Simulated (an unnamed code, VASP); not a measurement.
# HfN in two plane-wave programs, part 2 of 2

Wanted: the spread between two codes on one cell, functional and k mesh. The cell is taken from a series of runs on this material, whose earlier steps may have relaxed, scaled, displaced or heated it; both programs get it as it stands.

VASP 6.6.1 and the unnamed code.

So far: The starting structure; the unnamed code: zone-centre phonons, PBEsol.

### 3. VASP: zone-centre phonons, PBEsol

Level of this step: PBEsol; plane waves and PAW (N, Hf_pv) (VASP).

The same cell, functional, mesh and smearing now go to VASP, with its own data sets.

Lines of VASP's logs that name or quote its potential files are left out.

File INCAR:

```
SYSTEM = HfN
PREC = Accurate
ENCUT = 600
EDIFF = 1E-08
NELM = 120
ISMEAR = 1
SIGMA = 0.2
LREAL = .FALSE.
ALGO = Normal
GGA = PS
NBANDS = 13
LASPH = .TRUE.
LORBIT = 11
LWAVE = .FALSE.
LCHARG = .FALSE.
ISIF = 2
IBRION = 8
GGA_COMPAT = .FALSE.
KPAR = 2
```

File POSCAR:

```
HfN
1.0
    0.0165213530      2.2568012870      2.2486970290
    2.2568012870      0.0165213530      2.2486970290
    2.2733226400      2.2733226400      0.0000000000
N Hf
1 1
Direct
    0.5000000000      0.5000000000      0.5000000000
    0.0000000000      0.0000000000      0.0000000000
```

File KPOINTS:

```
Automatic mesh
0
Gamma
16 16 16
0 0 0
```

Potentials, in the order of the species: N and Hf_pv (PBE family, release 64).

Launch:

```bash
$ mpirun -np 2 vasp_std
```

Numbers of over 12 decimals in the logs are rounded to 6 here.

The program printed:

```text
[banner, memory and clock lines left out]
running    2 mpi-ranks, on    1 nodes
 distrk:  each k-point on    1 cores,    2 groups
 distr:  one band on    1 cores,    1 groups

 POSCAR found type information on POSCAR N Hf
 POSCAR found :  2 types and       2 ions
|                                                                             |
|               ----> ADVICE to this user running VASP <----                  |
|                                                                             |
|     You enforced a specific xc type in the INCAR file but a different       |
|     [... a line on the potential file left out ...]
|     I HOPE YOU KNOW WHAT YOU ARE DOING!                                     |
|                                                                             |

 LDA part: xc-table for (Slater+PW92), standard interpolation
 POSCAR, INCAR and KPOINTS ok, starting setup
 FFT: planning ... GRIDC
 FFT: planning ... GRID_SOFT
 FFT: planning ... GRID
 WAVECAR not read
 entering main loop
       N       E                     dE             d eps       ncg     rms          rms(c)
DAV:   1     0.426179157851E+02    0.42618E+02   -0.86334E+03 16154   0.122E+03
DAV:   2    -0.233076299872E+02   -0.65926E+02   -0.61702E+02 21334   0.269E+02
DAV:   3    -0.257065052283E+02   -0.23989E+01   -0.23808E+01 19768   0.432E+01
DAV:   4    -0.257184644089E+02   -0.11959E-01   -0.11953E-01 18050   0.339E+00
DAV:   5    -0.257185567360E+02   -0.92327E-04   -0.92324E-04 19635   0.262E-01    0.509E+01
DAV:   6    -0.230978201446E+02    0.26207E+01   -0.82967E+00 19375   0.232E+01    0.419E+01
DAV:   7    -0.230209484807E+02    0.76872E-01   -0.51513E-01 17775   0.643E+00    0.259E+01
DAV:   8    -0.229988727126E+02    0.22076E-01   -0.11407E-01 19651   0.304E+00    0.587E+00
DAV:   9    -0.229920004761E+02    0.68722E-02   -0.26307E-02 19027   0.129E+00    0.207E+00
DAV:  10    -0.229916478818E+02    0.35259E-03   -0.22952E-03 19543   0.441E-01    0.419E-01
DAV:  11    -0.229915960585E+02    0.51823E-04   -0.15887E-04 18704   0.129E-01    0.548E-02
DAV:  12    -0.229915955132E+02    0.54526E-06   -0.11817E-05 20442   0.303E-02    0.970E-03
DAV:  13    -0.229915952281E+02    0.28518E-06   -0.26601E-07 19424   0.529E-03    0.836E-03
DAV:  14    -0.229915951723E+02    0.55781E-07   -0.30760E-08 19763   0.161E-03    0.634E-03
DAV:  15    -0.229915951962E+02   -0.23912E-07   -0.13321E-08 11645   0.115E-03    0.506E-04
DAV:  16    -0.229915951977E+02   -0.15239E-08   -0.19397E-09  8253   0.520E-04
   1 F= -.22991595E+02 E0= -.22991624E+02  d E =0.854374E-04
 Linear response reoptimize wavefunctions to high precision
DAV:   1    -0.229915951964E+02    0.12740E-08   -0.11952E-10  9833   0.121E-04
DAV:   2    -0.229915951964E+02    0.45475E-11   -0.12929E-11  8193   0.416E-05
 Linear response DOF=           4
 Linear response progress:
  Degree of freedom:   1/  4
       N       E                     dE             d eps       ncg     rms          rms(c)
RMM:   1    -0.232019171592E+00   -0.23202E+00    0.16108E-01 63699   0.296E+00
RMM:   2    -0.229597000374E+00    0.24222E-02   -0.35656E-03 45058   0.457E-01    0.594E-01
RMM:   3    -0.230481513185E+00   -0.88451E-03   -0.50519E-04 41036   0.143E-01    0.331E-01
RMM:   4    -0.231890310154E+00   -0.14088E-02   -0.39129E-04 40902   0.127E-01    0.455E-02
RMM:   5    -0.231841858958E+00    0.48451E-04   -0.13783E-05 48622   0.288E-02    0.178E-02
RMM:   6    -0.231807147058E+00    0.34712E-04   -0.78231E-07 48657   0.546E-03    0.120E-02
RMM:   7    -0.231797462440E+00    0.96846E-05   -0.89100E-08 48938   0.184E-03    0.550E-03
RMM:   8    -0.231797653736E+00   -0.19130E-06   -0.11189E-08 52387   0.462E-04    0.997E-04
RMM:   9    -0.231798666064E+00   -0.10123E-05   -0.28412E-10 51529   0.125E-04    0.124E-04
RMM:  10    -0.231798558632E+00    0.10743E-06    0.54483E-09 53739   0.243E-05    0.477E-05
RMM:  11    -0.231798515280E+00    0.43352E-07   -0.28612E-09 52075   0.644E-06    0.107E-05
RMM:  12    -0.231798520411E+00   -0.51313E-08   -0.75479E-09 42333   0.239E-06    0.504E-06
 first order change of Fermi-energy  -0.27572E-04
 force on displaced ion       1 direction 1 : -11.768   0.063   0.000
 Linear response progress:
  Degree of freedom:   2/  4
       N       E                     dE             d eps       ncg     rms          rms(c)
RMM:   1    -0.232382147217E+00   -0.23238E+00    0.16129E-01 35576   0.297E+00
RMM:   2    -0.229851571856E+00    0.25306E-02   -0.35786E-03 25448   0.458E-01    0.616E-01
RMM:   3    -0.230742581560E+00   -0.89101E-03   -0.51236E-04 23081   0.144E-01    0.343E-01
RMM:   4    -0.232165980478E+00   -0.14234E-02   -0.39579E-04 22981   0.128E-01    0.463E-02
RMM:   5    -0.232118786049E+00    0.47194E-04   -0.13546E-05 27257   0.289E-02    0.181E-02
RMM:   6    -0.232082586030E+00    0.36200E-04   -0.76190E-07 27101   0.563E-03    0.120E-02
RMM:   7    -0.232072939320E+00    0.96467E-05   -0.78621E-08 27235   0.188E-03    0.549E-03
RMM:   8    -0.232072641813E+00    0.29751E-06   -0.57830E-09 29099   0.440E-04    0.116E-03
RMM:   9    -0.232073729724E+00   -0.10879E-05   -0.20820E-10 28496   0.133E-04    0.947E-05
RMM:  10    -0.232073666104E+00    0.63621E-07    0.34363E-09 29476   0.243E-05    0.676E-05
RMM:  11    -0.232073604240E+00    0.61864E-07   -0.39967E-09 28874   0.712E-06    0.898E-06
RMM:  12    -0.232073607087E+00   -0.28473E-08   -0.72873E-09 24048   0.267E-06    0.538E-06
 first order change of Fermi-energy  -0.12775E-03
 force on displaced ion       1 direction 3 :  -0.000  -0.000 -12.223
 Linear response progress:
  Degree of freedom:   3/  4
       N       E                     dE             d eps       ncg     rms          rms(c)
RMM:   1    -0.209435916471E+00   -0.20944E+00    0.34645E+00 32778   0.115E+01
RMM:   2    -0.206374565638E+00    0.30614E-02   -0.26804E-02 43614   0.123E+00    0.591E-01
RMM:   3    -0.205802791010E+00    0.57177E-03   -0.67244E-04 53369   0.140E-01    0.318E-01
RMM:   4    -0.205275078341E+00    0.52771E-03   -0.72354E-05 57993   0.594E-02    0.139E-01
RMM:   5    -0.204986135273E+00    0.28894E-03   -0.14133E-05 60475   0.269E-02    0.140E-02
RMM:   6    -0.204998943596E+00   -0.12808E-04   -0.57228E-06 57913   0.103E-02    0.101E-02
RMM:   7    -0.204997781704E+00    0.11619E-05    0.29828E-06 62917   0.223E-03    0.766E-03
RMM:   8    -0.204996109409E+00    0.16723E-05    0.21185E-07 62865   0.720E-04    0.108E-03
RMM:   9    -0.204995664517E+00    0.44489E-06   -0.11339E-06 64904   0.270E-04    0.139E-04
RMM:  10    -0.204995698745E+00   -0.34227E-07   -0.81654E-07 64719   0.965E-05    0.423E-05
RMM:  11    -0.204995686552E+00    0.12192E-07   -0.31566E-07 64347   0.426E-05    0.449E-06
RMM:  12    -0.204995676075E+00    0.10478E-07   -0.20947E-07 59391   0.210E-05    0.130E-05
RMM:  13    -0.204995672851E+00    0.32236E-08   -0.93215E-08 50470   0.109E-05    0.178E-05
 first order change of Fermi-energy   0.92438E-05
 force on displaced ion       2 direction 1 : -11.767   0.064   0.000
 Linear response progress:
  Degree of freedom:   4/  4
       N       E                     dE             d eps       ncg     rms          rms(c)
RMM:   1    -0.209085712550E+00   -0.20909E+00    0.34870E+00 18796   0.115E+01
RMM:   2    -0.206089063885E+00    0.29966E-02   -0.26662E-02 24720   0.123E+00    0.610E-01
RMM:   3    -0.205496438481E+00    0.59263E-03   -0.67977E-04 29787   0.140E-01    0.330E-01
RMM:   4    -0.204950283253E+00    0.54616E-03   -0.79223E-05 32442   0.616E-02    0.141E-01
RMM:   5    -0.204665320937E+00    0.28496E-03   -0.13573E-05 33823   0.269E-02    0.147E-02
RMM:   6    -0.204678497147E+00   -0.13176E-04   -0.21047E-06 32316   0.106E-02    0.106E-02
RMM:   7    -0.204677586847E+00    0.91030E-06    0.72132E-06 34928   0.228E-03    0.794E-03
RMM:   8    -0.204676066451E+00    0.15204E-05    0.10979E-06 35212   0.734E-04    0.141E-03
RMM:   9    -0.204675588524E+00    0.47793E-06   -0.10027E-06 36253   0.271E-04    0.226E-04
RMM:  10    -0.204675574066E+00    0.14458E-07   -0.57905E-07 36587   0.983E-05    0.256E-05
RMM:  11    -0.204675585122E+00   -0.11056E-07   -0.26896E-07 36416   0.434E-05    0.109E-05
RMM:  12    -0.204675576094E+00    0.90289E-08   -0.19164E-07 34275   0.222E-05    0.596E-06
RMM:  13    -0.204675573506E+00    0.25880E-08   -0.72858E-08 27816   0.117E-05    0.182E-05
 first order change of Fermi-energy   0.24770E-03
 force on displaced ion       2 direction 3 :  -0.000  -0.000 -12.226
 Linear response finished
```

OUTCAR, selected parts (step 3):

```text
ion  position               nearest neighbor table
   1  0.500  0.500  0.500-   2 2.25   2 2.25   2 2.26   2 2.26   2 2.26   2 2.26
   2  0.000  0.000  0.000-   1 2.25   1 2.25   1 2.26   1 2.26   1 2.26   1 2.26

  LATTYP: Found a body centered orthorhombic cell.
 ALAT       =     3.1682342662
 B/A-ratio  =     1.0147493648
 C/A-ratio  =     1.4195269921

 Subroutine GETGRP returns: Found  8 space group operations
 (whereof  8 operations were pure point group operations)

The static configuration has the point symmetry D_2h.

 Found    621 irreducible k-points:

   k-points           NKPTS =    621   k-points in BZ     NKDIM =    621   number of bands    NBANDS=     13

   dimension x,y,z NGX =    28 NGY =   28 NGZ =   28
   dimension x,y,z NGXF=    56 NGYF=   56 NGZF=   56

   ENCUT  =  600.0 eV  44.10 Ry    6.64 a.u.   6.36  6.36  6.42*2*pi/ulx,y,z

   NELECT =      15.0000    total number of electrons

 k-points in reciprocal lattice and weights: Automatic mesh
   0.00000000  0.00000000  0.00000000       0.000
   0.06250000 -0.00000000  0.00000000       0.001
   0.12500000 -0.00000000  0.00000000       0.001
   0.18750000  0.00000000  0.00000000       0.001
   0.25000000 -0.00000000  0.00000000       0.001
   0.31250000  0.00000000  0.00000000       0.001
   0.37500000  0.00000000  0.00000000       0.001
   0.43750000  0.00000000  0.00000000       0.001
   0.50000000 -0.00000000  0.00000000       0.000
[...]
0.25000000  0.25000000  0.50000000       0.000
  -0.25000000  0.25000000  0.50000000       0.000

 average (electrostatic) potential at core
       1 -61.6193       2 -34.3799

  Total       -0.5886524     -0.5886524     -0.3310847     -0.2632960      0.0000000      0.0000000
  in kB      -41.1760997    -41.1760997    -23.1592990    -18.4174970      0.0000000      0.0000000
  external PRESSURE =     -35.1704995 kB  Pullay stress =       0.0000000 kB

  energy-cutoff  :      600.00
  volume of cell :       22.90
      direct lattice vectors                 reciprocal lattice vectors
     0.016521353  2.256801287  2.248697029    -0.223186394  0.223186394  0.222350985
     2.256801287  0.016521353  2.248697029     0.223186394 -0.223186394  0.222350985
     2.273322640  2.273322640  0.000000000     0.219942384  0.219942384 -0.222350985

 POSITION                                       TOTAL-FORCE (eV/Angst)
 -----------------------------------------------------------------------------------
      2.27332      2.27332      2.24870         0.000000      0.000000      0.000000
      0.00000      0.00000      0.00000         0.000000     -0.000000      0.000000
 -----------------------------------------------------------------------------------
    total drift:                                0.000000      0.000000      0.000000

 Eigenvectors and eigenvalues of the dynamical matrix
 ----------------------------------------------------

   1 f  =   15.169226 THz    95.311058 2PiTHz  505.990914 cm-1    62.734850 meV
             X         Y         Z           dx          dy          dz
      2.273323  2.273323  2.248697     0.000000    0.000000    0.962938
      0.000000  0.000000  0.000000     0.000000   -0.000000   -0.269722

   2 f  =   14.923900 THz    93.769630 2PiTHz  497.807727 cm-1    61.720264 meV
             X         Y         Z           dx          dy          dz
      2.273323  2.273323  2.248697     0.680906   -0.680906   -0.000000
      0.000000  0.000000  0.000000    -0.190702    0.190702    0.000000

   3 f  =   14.843866 THz    93.266763 2PiTHz  495.138086 cm-1    61.389271 meV
             X         Y         Z           dx          dy          dz
      2.273323  2.273323  2.248697     0.680909    0.680909    0.000000
      0.000000  0.000000  0.000000    -0.190692   -0.190692    0.000000

   4 f/i=    0.000045 THz     0.000284 2PiTHz    0.001507 cm-1     0.000187 meV
             X         Y         Z           dx          dy          dz
      2.273323  2.273323  2.248697    -0.190702    0.190702   -0.000000
      0.000000  0.000000  0.000000    -0.680906    0.680906   -0.000000

   5 f/i=    0.000259 THz     0.001630 2PiTHz    0.008652 cm-1     0.001073 meV
             X         Y         Z           dx          dy          dz
      2.273323  2.273323  2.248697     0.190692    0.190692   -0.000000
      0.000000  0.000000  0.000000     0.680909    0.680909   -0.000000

   6 f/i=    0.000409 THz     0.002567 2PiTHz    0.013627 cm-1     0.001690 meV
             X         Y         Z           dx          dy          dz
      2.273323  2.273323  2.248697     0.000000    0.000000    0.269722
      0.000000  0.000000  0.000000     0.000000    0.000000    0.962938

 ELASTIC MODULI CONTR FROM IONIC RELAXATION (kBar)
 Direction    XX          YY          ZZ          XY          YZ          ZX
 --------------------------------------------------------------------------------
 XX           0.0000      0.0000      0.0000      0.0000      0.0000      0.0000
 YY           0.0000      0.0000      0.0000      0.0000      0.0000      0.0000
 ZZ           0.0000      0.0000      0.0000      0.0000      0.0000      0.0000
 XY           0.0000      0.0000      0.0000      0.0000      0.0000      0.0000
 YZ           0.0000      0.0000      0.0000      0.0000      0.0000      0.0000
 ZX           0.0000      0.0000      0.0000      0.0000      0.0000      0.0000
 --------------------------------------------------------------------------------
```

### 4. Comparison

Known differences besides the potentials themselves: the data sets hold 31 valence electrons in the unnamed code (on its PAW soft_1 files) and 15 in VASP; the cutoff is 420 eV in the unnamed code and 600 eV in VASP; the unnamed code makes its cores anew for this functional, VASP keeps those of its PBE data sets. Total energies have different zeros and are not compared.

Compared:

| quantity | unnamed code | VASP | difference |
| --- | --- | --- | --- |
| optical mode 1 (cm⁻¹) | 492.9 | 495.1 | -0.46 % |
| optical mode 2 (cm⁻¹) | 496.6 | 497.8 | -0.25 % |
| optical mode 3 (cm⁻¹) | 504.7 | 506.0 | -0.26 % |

Modes are paired by rising frequency, not by their patterns, so a pair may set unlike modes beside each other; they are those without the splitting of longitudinal modes.

### 5. What came out

| Item | Value |
| --- | --- |
| r.m.s. difference of the optical zone-centre modes, each program's sorted by frequency (zone-centre phonons, PBEsol) | 1.7 cm⁻¹ |

The r.m.s. difference of the optical zone-centre modes, each program's sorted by frequency is 1.7 cm⁻¹ (zone-centre phonons, PBEsol). The data sets hold unlike numbers of valence electrons (31 in the unnamed code and 15 in VASP), so part of the differences may come from the potentials. Such differences can come from data sets, numerical settings and the points named under the comparisons, not from the functional's error against experiment.

[Lines on the potential files, build, host, timing and source positions are cut from VASP's logs without a mark.]

[Logs are printed without paths, hosts, clocks, repeated set-up lines and the standing remarks that a program may print on its own settings, such as how far it seeks lower states.]

[Hosts, paths, dates, database ids (printed as entryN), source tags and the programs' standing remarks are cut or masked in the printed files.]

[VASP runs that did not converge can be left out without a line of their own.]
